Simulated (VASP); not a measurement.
# GaGe3 (Fm-3m) in VASP: a series of runs

Aim: see how the results for GaGe3 move with the level of theory and the settings. Levels: PBE, r2SCAN. Tasks: single point.

Program: VASP 6.6.1. These are calculated values, not measurements. Logs are shortened: lines on timing, memory, paths and dates and some standing lists are left out, and cuts for length are marked.

### Step 1. The cell of the first run

The structure is cubic, space group Fm-3m (No. 225). The conventional cell has a = 6.764 Å, b = 6.764 Å, c = 6.764 Å, α = 90.00°, β = 90.00°, γ = 90.00°. Ga (site symmetry m-3m) has 14 Ge at 2.93 to 3.38 Å within 3.9 Å. Ge (site symmetry -43m) has 4 Ga at 2.93 Å and 10 Ge at 2.93 to 3.38 Å within 3.9 Å. Within 3.9 Å of Ge (site symmetry m-3m) lie 8 Ge at 2.93 Å and 6 Ga at 3.38 Å.

### Step 2. Single point, PBE (strained)

Contents of INCAR:

```
PREC = Accurate
ENCUT = 520
EDIFF = 1E-7
ISMEAR = 0
SIGMA = 0.1
LREAL = False
LASPH = True
NELM = 100
ALGO = Normal
ISIF = 2
LWAVE = False
LCHARG = False
GGA = PE
NBANDS = 36
```

Contents of KPOINTS:

```
Automatic mesh
0
Gamma
  12 12 12
```

Contents of POSCAR:

```
GaGe3
1.0
    0.0000000000      3.3817814045      3.3817814045
    3.3817814045      0.0000000000      3.3817814045
    3.3817814045      3.3817814045      0.0000000000
Ga Ge
1 3
Direct
    0.0000000000      0.0000000000      0.0000000000
    0.2500000000      0.2500000000      0.2500000000
    0.7500000000      0.7500000000      0.7500000000
    0.5000000000      0.5000000000      0.5000000000
```

Potentials or basis: VASP PAW PBE potentials, release 64 (Ga_d, Ge_d).

Command:

```
cat potpaw_PBE.64/Ga_d/POTCAR potpaw_PBE.64/Ge_d/POTCAR > POTCAR
mpirun -np 1 vasp_std > vasp.out
```

OUTCAR:

```text
PREC = Accurate
   ENCUT = 520
   EDIFF = 1E-7
   ISMEAR = 0
   LREAL = False
   LASPH = True
   NELM = 100
   ISIF = 2
   GGA = PE

 ion  position               nearest neighbor table
   1  0.000  0.000  0.000-
   2  0.250  0.250  0.250-
   3  0.750  0.750  0.750-
   4  0.500  0.500  0.500-

  LATTYP: Found a face centered cubic cell.
 ALAT       =     6.7635628090

  Lattice vectors:

 A1 = (   0.0000000000,   3.3817814045,   3.3817814045)
 A2 = (   3.3817814045,   0.0000000000,   3.3817814045)
 A3 = (   3.3817814045,   3.3817814045,   0.0000000000)

Analysis of symmetry for initial positions (statically):
=====================================================================
 Subroutine PRICEL returns:
 Original cell was already a primitive cell.

 Routine SETGRP: Setting up the symmetry group for a
 face centered cubic supercell.

 Subroutine GETGRP returns: Found 48 space group operations
 (whereof 48 operations were pure point group operations)
 out of a pool of 48 trial point group operations.

The static configuration has the point symmetry O_h .

Analysis of symmetry for dynamics (positions and initial velocities):
=====================================================================
 Subroutine PRICEL returns:
 Original cell was already a primitive cell.

 Routine SETGRP: Setting up the symmetry group for a
 face centered cubic supercell.

 Subroutine GETGRP returns: Found 48 space group operations
 (whereof 48 operations were pure point group operations)
 out of a pool of 48 trial point group operations.

The dynamic configuration has the point symmetry O_h .

 Subroutine INISYM returns: Found 48 space group operations
 (whereof 48 operations are pure point group operations),
 and found     1 'primitive' translations

----------------------------------------------------------------------------------------

                                     Primitive cell

  volume of cell :      77.3511

  direct lattice vectors                    reciprocal lattice vectors
     0.000000000  3.381781404  3.381781404    -0.147851070  0.147851070  0.147851070
     3.381781404  0.000000000  3.381781404     0.147851070 -0.147851070  0.147851070
     3.381781404  3.381781404  0.000000000     0.147851070  0.147851070 -0.147851070

  length of vectors
     4.782561127  4.782561127  4.782561127     0.256085566  0.256085566  0.256085566

  position of ions in fractional coordinates (direct lattice)
     0.000000000  0.000000000  0.000000000
     0.250000000  0.250000000  0.250000000
     0.750000000  0.750000000  0.750000000
     0.500000000  0.500000000  0.500000000

  ion indices of the primitive-cell ions
   primitive index   ion index
                 1           1
                 2           2
                 3           3
                 4           4

----------------------------------------------------------------------------------------

 KPOINTS: Automatic mesh

Automatic generation of k-mesh.
 Grid dimensions read from file:
 generate k-points for:   12   12   12

 Generating k-lattice:

  Cartesian coordinates                     Fractional coordinates (reciprocal lattice)
    -0.012320923  0.012320923  0.012320923     0.083333333  0.000000000  0.000000000
     0.012320923 -0.012320923  0.012320923     0.000000000  0.083333333  0.000000000
     0.012320923  0.012320923 -0.012320923     0.000000000  0.000000000  0.083333333

  Length of vectors
     0.021340464  0.021340464  0.021340464

  Shift w.r.t. Gamma in fractional coordinates (k-lattice)
     0.000000000  0.000000000  0.000000000

 Subroutine IBZKPT returns following result:
 ===========================================

 Found     72 irreducible k-points:

 Following reciprocal coordinates:
            Coordinates               Weight
  0.000000  0.000000  0.000000      1.000000
  0.083333  0.000000  0.000000      8.000000
  0.166667  0.000000  0.000000      8.000000
  0.250000  0.000000  0.000000      8.000000
  0.333333  0.000000  0.000000      8.000000
  0.416667  0.000000  0.000000      8.000000
[... 16 lines left out ...]
  0.500000  0.166667  0.000000     24.000000
 -0.416667  0.166667  0.000000     24.000000
 [... further k-points ...]
   k-points           NKPTS =     72   k-points in BZ     NKDIM =     72   number of bands    NBANDS=     36
   number of dos      NEDOS =    301   number of ions     NIONS =      4
   total plane-waves  NPLWV =  46656
   dimension x,y,z NGX =    36 NGY =   36 NGZ =   36
   dimension x,y,z NGXF=    72 NGYF=   72 NGZF=   72
   ions per type =               1   3
   NGX,Y,Z   is equivalent  to a cutoff of  12.51, 12.51, 12.51 a.u.
   NGXF,Y,Z  is equivalent  to a cutoff of  25.03, 25.03, 25.03 a.u.
 SYSTEM =  unknown system
   PREC   = accura    normal or accurate (medium, high low for compatibility)
   ISTART =      0    job   : 0-new  1-cont  2-samecut
   ICHARG =      2    charge: 1-file 2-atom 10-const
   ISPIN  =      1    spin polarized calculation?
   LNONCOLLINEAR =      F non collinear calculations
   LSORBIT =      F    spin-orbit coupling
   LASPH  =      T    aspherical Exc in radial PAW
   ENCUT  =  520.0 eV  38.22 Ry    6.18 a.u.   8.89  8.89  8.89*2*pi/ulx,y,z
   NELM   =    100;   NELMIN=  2; NELMDL= -5     # of ELM steps
   EDIFF  = 0.1E-06   stopping-criterion for ELM
   LREAL  =      F    real-space projection
   EDIFFG = 0.1E-05   stopping-criterion for IOM
   NSW    =      0    number of steps for IOM
   IBRION =     -1    ionic relax: 0-MD 1-quasi-New 2-CG
   NFREE  =      0    steps in history (QN), initial steepest desc. (CG)
   ISIF   =      2    stress and relaxation
   ISYM   =      2    0-nonsym 1-usesym 2-fastsym
   POTIM  = 0.5000    time-step for ionic-motion
   TEBEG  =    0.0;   TEEND  =   0.0 temperature during run
   PSTRESS=    0.0 pullay stress
   NELECT =      55.0000    total number of electrons
   NUPDOWN=      -1.0000    fix difference up-down
   EMIN   =  10.00;   EMAX   =-10.00  energy-range for DOS
   EFERMI =   0.00;   METHOD = LEGACY
   ISMEAR =     0;   SIGMA  =   0.10  broadening in eV -4-tet -1-fermi 0-gaus
   EFERMI_NEDOS =   21; number of points for ismear=-14 and -15
   IALGO  =     38    algorithm
   IMIX   =      4    mixing-type and parameters
     AMIX     =   0.40;   BMIX     =  1.00
     AMIX_MAG =   1.60;   BMIX_MAG =  1.00
  volume/ion in A,a.u.               =      19.34       130.50
  Fermi-wavevector in a.u.,A,eV,Ry     =   1.461191  2.761250 29.049499  2.135078
  Thomas-Fermi vector in A             =   2.577551
   LORBIT       =      0    0 simple, 1 ext, 2 COOP (PROOUT), +10 PAW based schemes
   GGA     = PE    functional components
   LHFCALC =     F    Hartree Fock is set to
   AEXX    =    0.0000 exact exchange contribution
   IVDW    =     0    specifies the selected vdW correction
   LEPSILON=     F    determine dielectric tensor
   LRPA    =     F    only Hartree local field effects (RPA)
 non-spin polarized calculation
 Gauss-broadening in eV      SIGMA  =   0.10
  energy-cutoff  :      520.00
  volume of cell :       77.35
 maximum number of plane-waves:      2120
   NGX = 17   NGY = 17   NGZ = 17

 number of electron      55.0000047 magnetization

 Free energy of the ion-electron system (eV)
  ---------------------------------------------------
  ext. energy  EPLUGINS =         0.00000000
  ---------------------------------------------------
  free energy    TOTEN  =       -15.42439860 eV

  energy without entropy =      -15.41597868  energy(sigma->0) =      -15.42018864

 E-fermi :   6.2112     XC(G=0): -11.1075

 val. band max:        6.2012999284   @ k =  -0.1667   0.2500   0.0833
 cond. band min:       6.2372250715   @ k =  -0.0833   0.0833   0.0000
 fundamental gap:      0.0359251431
 Fermi energy:         6.2111915500

 k-point     1 :       0.0000    0.0000    0.0000
  band No.  band energies     occupation
      1     -18.5026      2.00000
      2     -18.5026      2.00000
      3     -18.4898      2.00000
      4     -18.4898      2.00000
      5     -18.4898      2.00000
      6     -18.4838      2.00000
[... 28 lines left out ...]
     35      10.9468      0.00000
     36      15.9711      0.00000

 k-point     2 :       0.0833    0.0000    0.0000
  band No.  band energies     occupation
      1     -18.5014      2.00000
      2     -18.5014      2.00000
      3     -18.4935      2.00000
      4     -18.4918      2.00000
      5     -18.4918      2.00000
      6     -18.4821      2.00000
[... 28 lines left out ...]
     35      11.2651      0.00000
     36      15.3626      0.00000

 k-point     3 :       0.1667    0.0000    0.0000
  band No.  band energies     occupation
      1     -18.4983      2.00000
      2     -18.4983      2.00000
      3     -18.4972      2.00000
      4     -18.4951      2.00000
      5     -18.4951      2.00000
      6     -18.4794      2.00000
[... 28 lines left out ...]
     35      12.0994      0.00000
     36      14.0197      0.00000

 k-point     4 :       0.2500    0.0000    0.0000
  band No.  band energies     occupation
      1     -18.4991      2.00000
      2     -18.4991      2.00000
      3     -18.4985      2.00000
      4     -18.4925      2.00000
      5     -18.4925      2.00000
      6     -18.4769      2.00000
[... 28 lines left out ...]
     35      13.2538      0.00000
     36      13.2538      0.00000

 k-point     5 :       0.3333    0.0000    0.0000
  band No.  band energies     occupation
      1     -18.5020      2.00000
      2     -18.5020      2.00000
      3     -18.4971      2.00000
      4     -18.4860      2.00000
      5     -18.4860      2.00000
      6     -18.4750      2.00000
[... 655 lines left out ...]
 k-point    22 :       0.4167    0.1667    0.0000
  band No.  band energies     occupation
      1     -18.5054      2.00000
      2     -18.5029      2.00000
      3     -18.4921      2.00000
      4     -18.4869      2.00000
      5     -18.4843      2.00000
      6     -18.4730      2.00000
[... 28 lines left out ...]
     35      12.5409      0.00000
     36      14.1322      0.00000

 k-point    23 :       0.5000    0.1667    0.0000
  band No.  band energies     occupation
      1     -18.5054      2.00000
      2     -18.5026      2.00000
      3     -18.4930      2.00000
      4     -18.4814      2.00000
      5     -18.4810      2.00000
      6     -18.4736      2.00000
[... 28 lines left out ...]
     35      13.2052      0.00000
     36      13.6544      0.00000

 k-point    24 :      -0.4167    0.1667    0.0000
  band No.  band energies     occupation
      1     -18.5042      2.00000
      2     -18.5034      2.00000
      3     -18.4933      2.00000
      4     -18.4807      2.00000
      5     -18.4783      2.00000
      6     -18.4754      2.00000
[... 28 lines left out ...]
     35      12.5089      0.00000
     36      13.6320      0.00000

 [... further k-points ...]
[... 5 lines left out ...]
  --------------------------------------------------------------------------------------
  -------------------------------------------------------------------------------------
  Total        0.1242904      0.1242904      0.1242904     -0.0000000      0.0000000      0.0000000
  in kB        2.5744328      2.5744328      2.5744328     -0.0000000      0.0000000      0.0000000
  external PRESSURE =       2.5744328 kB  Pullay stress =       0.0000000 kB

 VOLUME and BASIS-vectors are now :
 -----------------------------------------------------------------------------
  energy-cutoff  :      520.00
  volume of cell :       77.35
      direct lattice vectors                 reciprocal lattice vectors
     0.000000000  3.381781404  3.381781404    -0.147851070  0.147851070  0.147851070
     3.381781404  0.000000000  3.381781404     0.147851070 -0.147851070  0.147851070
     3.381781404  3.381781404  0.000000000     0.147851070  0.147851070 -0.147851070

 POSITION                                       TOTAL-FORCE (eV/Angst)
 -----------------------------------------------------------------------------------
      0.00000      0.00000      0.00000        -0.000000     -0.000000     -0.000000
      1.69089      1.69089      1.69089         0.000000      0.000000      0.000000
      5.07267      5.07267      5.07267        -0.000000     -0.000000      0.000000
      3.38178      3.38178      3.38178        -0.000000     -0.000000     -0.000000
 -----------------------------------------------------------------------------------
    total drift:                                0.000000      0.000000      0.000000

  FREE ENERGIE OF THE ION-ELECTRON SYSTEM (eV)
  ---------------------------------------------------
  free  energy   TOTEN  =       -15.4243985987 eV

  energy  without entropy=      -15.4159786849  energy(sigma->0) =      -15.42018864
```

Run time: 3 min. Hardware: 1 thread of Intel Xeon Platinum 8259CL at 2.50GHz (Skylake/Cascade Lake), shared host; peak memory 0.31 GiB.

What came out:

* Free energy: -15.4244 eV
* Pressure: 0.3 GPa
* Band gap on the k mesh: zero (an odd number of electrons rules out a gap without spin polarisation)

Levels at points of the mesh, in eV from the Fermi level:
| k point | band 23 | band 24 | band 25 | band 26 | band 27 | band 28 | band 29 | band 30 | band 31 | band 32 |
| --- | --- | --- | --- | --- | --- | --- | --- | --- | --- | --- |
| (0.00, 0.00, 0.00) | -4.62 | -1.58 | -1.58 | -1.58 | -1.28 | -1.28 | -1.28 | -1.18 | 0.25 | 0.25 |
| (0.50, 0.00, 0.00) | -5.77 | -4.18 | -2.58 | -2.58 | -2.04 | -2.04 | 1.77 | 1.79 | 4.00 | 4.00 |
| (0.50, 0.50, 0.00) | -7.31 | -5.79 | -4.82 | -4.82 | 2.90 | 2.98 | 2.98 | 3.38 | 3.71 | 3.71 |

Caveat: the cell differs from its parent crystal (strained).

(Continued in part 2 of 2.)

The gap in the log of VASP goes by the Fermi energy; the results here count the filled bands.